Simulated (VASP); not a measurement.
# Si12ClO23 (a cell with a defect) in VASP: single point with PBE0

Aim: the single point of Si12ClO23 (a cell with a defect) with PBE0.

Program: VASP 6.6.1. These are calculated values, not measurements. Logs are shortened: lines on timing, memory, paths and dates and some standing lists are left out, and cuts for length are marked.

### Step 1. The cell of the first run

The cell holds a defect, 36 atoms: a = 7.246 Å, b = 7.246 Å, c = 9.737 Å, α = 70.37°, β = 70.37°, γ = 71.16°.

### Step 2. Single point, PBE0

POSCAR

```
Si12ClO23
1.0
   -2.4341887804      4.2161386429      5.3668988617
    4.8683775608      0.0000000000      5.3668988617
    4.8683775608      8.4322772858      0.0000000000
Si O Cl
12 23 1
Direct
   -0.0099098040     -0.0046090299      0.2681433812
    0.5041002059      0.5097694940      0.0150223102
    0.0712576010      0.5923119925      0.2015756647
    0.5603252761      0.0869284095      0.4584077698
    0.4076587117      0.9397363886      0.2667709078
    0.9379374161      0.3925365845      0.0328170609
    0.0027171715     -0.0017522066      0.7717324245
    0.4995520094      0.4617886386      0.5497748004
    0.0656794396      0.6014886696      0.7028978688
    0.5616559382      0.1286718521      0.9308966530
    0.4329349867      0.9066432206      0.7842702468
    0.9461808434      0.3924718984      0.5365626472
    0.4476493161      0.2990500231      0.5020772483
    0.9558841296      0.8122013331      0.2301597215
    0.1831924446      0.9155958573      0.3399230876
    0.6981159230      0.4094966539      0.0830598922
    0.0203110025      0.4215882292      0.3573210673
    0.4861483090      0.9720993682      0.0901419751
    0.0422368615      0.1702573611      0.1179340738
    0.4684403977      0.0782573970      0.3317218334
    0.9869226849      0.5618390657      0.0796421498
    0.3107440177      0.5750986038      0.1463119674
    0.7964544406      0.0791438323      0.3913084629
    0.4603062897      0.3523708339      0.9524403710
    0.9594619556      0.8204295014      0.7313874929
    0.1946554885      0.9165817897      0.8421850489
    0.7035992596      0.4067141215      0.5960585609
    0.0252496732      0.4235384548      0.8535694430
    0.5160281728      0.9088685722      0.6072980814
    0.0539810145      0.1717996686      0.6186535964
    0.5507450960      0.7015366107      0.8779925240
    0.4816601298      0.0977275553      0.8059232567
    0.9897336351      0.5701278407      0.5767600142
    0.3085556424      0.5884443285      0.6434846848
    0.8032580825      0.0866887476      0.8894379868
    0.5904085546      0.6442549237      0.3217675553
```

INCAR.step1

```
  ALGO = Normal
  EDIFF = 1E-5
  ENCUT = 520
  GGA = PE
  ISIF = 2
  ISMEAR = 0
  LASPH = True
  LREAL = Auto
  LUSENCCL = False
  LWAVE = True
  NBANDS = 120
  NELECT = 192.0
  NELM = 60
  PREC = Accurate
  SIGMA = 0.01
```

INCAR.step2

```
  AEXX = 0.25
  ALGO = Normal
  EDIFF = 1E-7
  ENCUT = 520
  GGA = PE
  ISIF = 2
  ISMEAR = 0
  ISTART = 1
  LASPH = True
  LCHARG = True
  LELF = True
  LHFCALC = True
  LREAL = Auto
  LUSENCCL = False
  LVHAR = True
  LWAVE = False
  NBANDS = 120
  NELECT = 192.0
  NELM = 60
  PREC = Accurate
  PRECFOCK = Fast
  SIGMA = 0.01
```

KPOINTS

```
k-points
0
Gamma
  1 1 1
```

Potentials or basis: VASP PAW PBE potentials, release 64 (Si, O, Cl).

Launch:

```
$ cat potpaw_PBE.64/Si/POTCAR potpaw_PBE.64/O/POTCAR potpaw_PBE.64/Cl/POTCAR > POTCAR
$ cp INCAR.step1 INCAR
$ mpirun -np 1 vasp_gam > vasp.out
$ cp INCAR.step2 INCAR
$ mpirun -np 1 vasp_gam > vasp.out
```

OUTCAR:

```text
AEXX = 0.25
   EDIFF = 1E-7
   ENCUT = 520
   GGA = PE
   ISIF = 2
   ISMEAR = 0
   ISTART = 1
   LASPH = True
   LHFCALC = True
   LREAL = Auto
   NELECT = 192.0
   NELM = 60
   PREC = Accurate
   PRECFOCK = Fast

 ion  position               nearest neighbor table
   1  0.990  0.995  0.268-  14 1.60  19 1.61  23 1.61  15 1.63   5 2.92   6 3.02   4 3.03   3 3.03

   2  0.504  0.510  0.015-  31 1.61  16 1.61  22 1.61  24 1.61  10 3.00  11 3.01   6 3.03   3 3.03

   3  0.071  0.592  0.202-  21 1.61  22 1.61  14 1.61  17 1.62   2 3.03   1 3.03  12 3.04   6 3.05

   4  0.560  0.087  0.458-  29 1.60  23 1.60  20 1.61  13 1.61  11 2.94   8 2.99   1 3.03   5 3.05

   5  0.408  0.940  0.267-  18 1.58  20 1.58  15 1.58  36 2.12   1 2.92   4 3.05  10 3.06
   6  0.938  0.393  0.033-  28 1.61  19 1.61  21 1.61  16 1.61   9 3.02   1 3.02   2 3.03   3 3.05

   7  0.003  0.998  0.772-  26 1.61  35 1.61  25 1.61  30 1.62  11 3.01  12 3.01   9 3.03  10 3.04

   8  0.500  0.462  0.550-  34 1.58  27 1.58  13 1.59  36 2.17   9 2.99   4 2.99  12 3.08
   9  0.066  0.601  0.703-  25 1.60  28 1.61  33 1.61  34 1.64   8 2.99  12 3.02   6 3.02   7 3.03

  10  0.562  0.129  0.931-  24 1.60  35 1.61  32 1.61  18 1.62  11 2.98   2 3.00   7 3.04   5 3.06

  11  0.433  0.907  0.784-  31 1.60  26 1.61  29 1.62  32 1.63   4 2.94  10 2.98   7 3.01   2 3.01

  12  0.946  0.392  0.537-  30 1.60  17 1.60  33 1.61  27 1.64   7 3.01   9 3.02   3 3.04   8 3.08

  13  0.448  0.299  0.502-   8 1.59   4 1.61
  14  0.956  0.812  0.230-   1 1.60   3 1.61
  15  0.183  0.916  0.340-   5 1.58   1 1.63
  16  0.698  0.409  0.083-   2 1.61   6 1.61
  17  0.020  0.422  0.357-  12 1.60   3 1.62
  18  0.486  0.972  0.090-   5 1.58  10 1.62
[... 16 lines left out ...]
  35  0.803  0.087  0.889-  10 1.61   7 1.61
  36  0.590  0.644  0.322-   5 2.12   8 2.17

  LATTYP: Found a base centered monoclinic cell.
 ALAT       =    11.7862425582
 B/A-ratio  =     0.7154338835
 C/A-ratio  =     0.8261118905
 COS(beta)  =    -0.4130559452

  Lattice vectors:

 A1 = (   2.4341887804,  -4.2161386429,  -5.3668988617)
 A2 = (  -4.8683775608,   0.0000000000,  -5.3668988617)
 A3 = (   4.8683775608,   8.4322772858,   0.0000000000)

Analysis of symmetry for initial positions (statically):
=====================================================================
 Subroutine PRICEL returns:
 Original cell was already a primitive cell.

 Routine SETGRP: Setting up the symmetry group for a
 base centered monoclinic supercell.

 Subroutine GETGRP returns: Found  1 space group operations
 (whereof  1 operations were pure point group operations)
 out of a pool of  4 trial point group operations.

The static configuration has the point symmetry C_1 .

Analysis of symmetry for dynamics (positions and initial velocities):
=====================================================================
 Subroutine PRICEL returns:
 Original cell was already a primitive cell.

 Routine SETGRP: Setting up the symmetry group for a
 base centered monoclinic supercell.

 Subroutine GETGRP returns: Found  1 space group operations
 (whereof  1 operations were pure point group operations)
 out of a pool of  4 trial point group operations.

The dynamic configuration has the point symmetry C_1 .

 Subroutine INISYM returns: Found  1 space group operations
 (whereof  1 operations are pure point group operations),
 and found     1 'primitive' translations

----------------------------------------------------------------------------------------

                                     Primitive cell

  volume of cell :     440.6386

  direct lattice vectors                    reciprocal lattice vectors
    -2.434188780  4.216138643  5.366898862    -0.102703620  0.059295963  0.093163671
     4.868377561  0.000000000  5.366898862     0.102703620 -0.059295963  0.093163671
     4.868377561  8.432277286  0.000000000     0.051351810  0.088943944 -0.046581836

  length of vectors
     7.246012936  7.246012936  9.736755122     0.150809530  0.150809530  0.112773672

  position of ions in fractional coordinates (direct lattice)
     0.990090196  0.995390970  0.268143381
     0.504100206  0.509769494  0.015022310
     0.071257601  0.592311993  0.201575665
     0.560325276  0.086928409  0.458407770
     0.407658712  0.939736389  0.266770908
     0.937937416  0.392536585  0.032817061
[... 28 lines left out ...]
     0.803258083  0.086688748  0.889437987
     0.590408555  0.644254924  0.321767555

  ion indices of the primitive-cell ions
   primitive index   ion index
                 1           1
                 2           2
                 3           3
                 4           4
                 5           5
                 6           6
[... 28 lines left out ...]
                35          35
                36          36

----------------------------------------------------------------------------------------

 KPOINTS: k-points

Automatic generation of k-mesh.
 Grid dimensions read from file:
 generate k-points for:    1    1    1

 Generating k-lattice:

  Cartesian coordinates                     Fractional coordinates (reciprocal lattice)
    -0.102703620  0.059295963  0.093163671     1.000000000  0.000000000  0.000000000
     0.102703620 -0.059295963  0.093163671     0.000000000  1.000000000 -0.000000000
     0.051351810  0.088943944 -0.046581836     0.000000000 -0.000000000  1.000000000

  Length of vectors
     0.150809530  0.150809530  0.112773672

  Shift w.r.t. Gamma in fractional coordinates (k-lattice)
     0.000000000  0.000000000  0.000000000

 Subroutine IBZKPT returns following result:
 ===========================================

 Found      1 irreducible k-points:

 Following reciprocal coordinates:
            Coordinates               Weight
  0.000000  0.000000  0.000000      1.000000
   k-points           NKPTS =      1   k-points in BZ     NKDIM =      1   number of bands    NBANDS=    120
   number of dos      NEDOS =    301   number of ions     NIONS =     36
   total plane-waves  NPLWV = 209952
   dimension x,y,z NGX =    54 NGY =   54 NGZ =   72
   dimension x,y,z NGXF=   108 NGYF=  108 NGZF=  144
   ions per type =              12  23   1
   NGX,Y,Z   is equivalent  to a cutoff of  12.39, 12.39, 12.29 a.u.
   NGXF,Y,Z  is equivalent  to a cutoff of  24.78, 24.78, 24.59 a.u.
 SYSTEM =  unknown system
   PREC   = accura    normal or accurate (medium, high low for compatibility)
   ISTART =      1    job   : 0-new  1-cont  2-samecut
   ICHARG =      0    charge: 1-file 2-atom 10-const
   ISPIN  =      1    spin polarized calculation?
   LNONCOLLINEAR =      F non collinear calculations
   LSORBIT =      F    spin-orbit coupling
   LASPH  =      T    aspherical Exc in radial PAW
   ENCUT  =  520.0 eV  38.22 Ry    6.18 a.u.  13.47 13.47 18.10*2*pi/ulx,y,z
   NELM   =     60;   NELMIN=  2; NELMDL=  0     # of ELM steps
   EDIFF  = 0.1E-06   stopping-criterion for ELM
   LREAL  =      T    real-space projection
   EDIFFG = 0.1E-05   stopping-criterion for IOM
   NSW    =      0    number of steps for IOM
   IBRION =     -1    ionic relax: 0-MD 1-quasi-New 2-CG
   NFREE  =      0    steps in history (QN), initial steepest desc. (CG)
   ISIF   =      2    stress and relaxation
   ISYM   =      3    0-nonsym 1-usesym 2-fastsym
   POTIM  = 0.5000    time-step for ionic-motion
   TEBEG  =    0.0;   TEEND  =   0.0 temperature during run
   PSTRESS=    0.0 pullay stress
   NELECT =     192.0000    total number of electrons
   NUPDOWN=      -1.0000    fix difference up-down
   EMIN   =  10.00;   EMAX   =-10.00  energy-range for DOS
   EFERMI =   0.00;   METHOD = LEGACY
   ISMEAR =     0;   SIGMA  =   0.01  broadening in eV -4-tet -1-fermi 0-gaus
   EFERMI_NEDOS =   21; number of points for ismear=-14 and -15
   IALGO  =     38    algorithm
   IMIX   =      1    mixing-type and parameters
     AMIX     =   0.40;   BMIX     =  1.00
     AMIX_MAG =   1.60;   BMIX_MAG =  1.00
  volume/ion in A,a.u.               =      12.24        82.60
  Fermi-wavevector in a.u.,A,eV,Ry     =   1.241122  2.345380 20.958187  1.540383
  Thomas-Fermi vector in A             =   2.375533
   LORBIT       =      0    0 simple, 1 ext, 2 COOP (PROOUT), +10 PAW based schemes
   GGA     = PE    functional components
   LHFCALC =     T    Hartree Fock is set to
   PRECFOCK=fast      Normal, Fast or Accurate (Low or Medium for compatibility)
   ENCUT4O =  -1.0   cutoff for four orbital integrals eV
   NKREDX  =     1    reduce k-point grid by
   NKREDY  =     1    reduce k-point grid by
   NKREDZ  =     1    reduce k-point grid by
   AEXX    =    0.2500 exact exchange contribution
   HFSCREEN=    0.0000 screening length (either q_TF or 0.3 A-1)
   HFSCREENC=   0.0000 screening length for correlation (either q_TF or 0.3 A-1)
   ENCUTFOCK=  -1.0 apply spherical cutoff to Coloumb kernel
   IVDW    =     0    specifies the selected vdW correction
   LEPSILON=     F    determine dielectric tensor
   LRPA    =     F    only Hartree local field effects (RPA)
 non-spin polarized calculation
 Gauss-broadening in eV      SIGMA  =   0.01
  energy-cutoff  :      520.00
  volume of cell :      440.64
 maximum number of plane-waves:      5941
 NGX is ok and might be reduce to    54
  NGX = 28; NGY = 28; NGZ = 40

 number of electron     192.0000003 magnetization

 Free energy of the ion-electron system (eV)
  ---------------------------------------------------
  ext. energy  EPLUGINS =         0.00000000
  ---------------------------------------------------
  free energy    TOTEN  =      -365.73151412 eV

  energy without entropy =     -365.73151412  energy(sigma->0) =     -365.73151412

 E-fermi :  -0.1158     XC(G=0):  -7.4178

 val. band max:       -0.2487684491   @ k =   0.0000   0.0000   0.0000
 cond. band min:       8.4366820639   @ k =   0.0000   0.0000   0.0000
 fundamental gap:      8.6854505129
 Fermi energy:        -0.1157731608

 k-point     1 :       0.0000    0.0000    0.0000
  band No.  band energies     occupation
      1     -21.2588      2.00000
      2     -20.7731      2.00000
      3     -20.6379      2.00000
      4     -20.5341      2.00000
      5     -20.2606      2.00000
      6     -20.1290      2.00000
[... 100 lines left out ...]
    107      12.1386      0.00000
    108      12.3137      0.00000
 [bands above 108 left out]

------------------------ aborting loop because EDIFF is reached ----------------------------------------

  FORCE on cell =-STRESS in cart. coord.  units (eV):
  Direction    XX          YY          ZZ          XY          YZ          ZX
  --------------------------------------------------------------------------------------
  -------------------------------------------------------------------------------------
  Total       -1.1169187     -0.0107426      0.4445950     -1.5923243     -1.4278416      1.3879115
  in kB       -4.0611554     -0.0390606      1.6165629     -5.7897466     -5.1916820      5.0464945
  external PRESSURE =      -0.8278844 kB  Pullay stress =       0.0000000 kB

 VOLUME and BASIS-vectors are now :
 -----------------------------------------------------------------------------
  energy-cutoff  :      520.00
  volume of cell :      440.64
      direct lattice vectors                 reciprocal lattice vectors
    -2.434188780  4.216138643  5.366898862    -0.102703620  0.059295963  0.093163671
     4.868377561  0.000000000  5.366898862     0.102703620 -0.059295963  0.093163671
     4.868377561  8.432277286  0.000000000     0.051351810  0.088943944 -0.046581836

 POSITION                                       TOTAL-FORCE (eV/Angst)
 -----------------------------------------------------------------------------------
      3.74130      6.43542     10.65588         0.012607      0.013274     -0.012618
      1.32781      2.25203      5.44134         0.002563     -0.003904      0.019285
      3.69149      2.00017      3.56131        -0.001636      0.007677      0.014506
      1.29096      6.22783      3.47375         0.010446     -0.016650      0.003052
      4.88141      3.96823      7.23133        -0.028539      0.016985      0.007599
     -0.21233      4.23120      7.14052        -0.029139     -0.011313     -0.001932
[... 28 lines left out ...]
      2.79687     10.88664      4.77625        -0.009476     -0.007093     -0.022994
      3.26580      5.20248      6.62631         0.146770      0.012971     -0.060027
 -----------------------------------------------------------------------------------
    total drift:                                0.013188     -0.009809      0.000442

  FREE ENERGIE OF THE ION-ELECTRON SYSTEM (eV)
  ---------------------------------------------------
  free  energy   TOTEN  =      -365.7315141216 eV

  energy  without entropy=     -365.7315141216  energy(sigma->0) =     -365.73151412
```

Wall time 2.8 min (1 × NVIDIA H100 80GB with 1 thread of AMD EPYC 7R13 (Zen 3), shared host); peak memory 1.4 GiB.

What came out:

* Free energy: -365.7315 eV
* Largest force: 0.159 eV/Å

Forces on the atoms (eV/Å):
```
Si   0.013  0.013 -0.013
Si   0.003 -0.004  0.019
Si  -0.002  0.008  0.015
Si   0.010 -0.017  0.003
Si  -0.029  0.017  0.008
Si  -0.029 -0.011 -0.002
Si  -0.004  0.008 -0.013
Si   0.013 -0.011  0.013
Si   0.019 -0.009  0.021
Si   0.010  0.021 -0.034
Si  -0.020  0.013 -0.011
Si  -0.005  0.007 -0.012
O    0.026  0.033  0.069
O    0.004 -0.003  0.038
O   -0.025  0.009  0.055
O   -0.023 -0.022  0.009
O   -0.011 -0.005  0.023
O    0.028  0.031  0.018
O    0.025  0.000 -0.007
O   -0.053 -0.012 -0.045
O   -0.030  0.000  0.005
O   -0.007 -0.022 -0.027
O   -0.008 -0.006 -0.016
O    0.006  0.016  0.016
O    0.006 -0.002  0.011
O   -0.001 -0.001  0.020
O    0.012 -0.068  0.003
O    0.015 -0.015  0.009
O   -0.014 -0.015  0.020
O    0.023  0.001 -0.016
O    0.009  0.006 -0.037
O   -0.005  0.043 -0.024
O   -0.015  0.015 -0.026
O   -0.078 -0.026 -0.008
O   -0.009 -0.007 -0.023
Cl   0.147  0.013 -0.060
```

Caveat: the k points lie up to 0.95 Å⁻¹ apart; the cell carries a net charge on a neutralising background, which shifts energy and pressure; the cell is charged against a uniform background, so pressure and absolute levels hang on convention; the PAW data sets were made with another functional, which shifts forces and pressure a little.
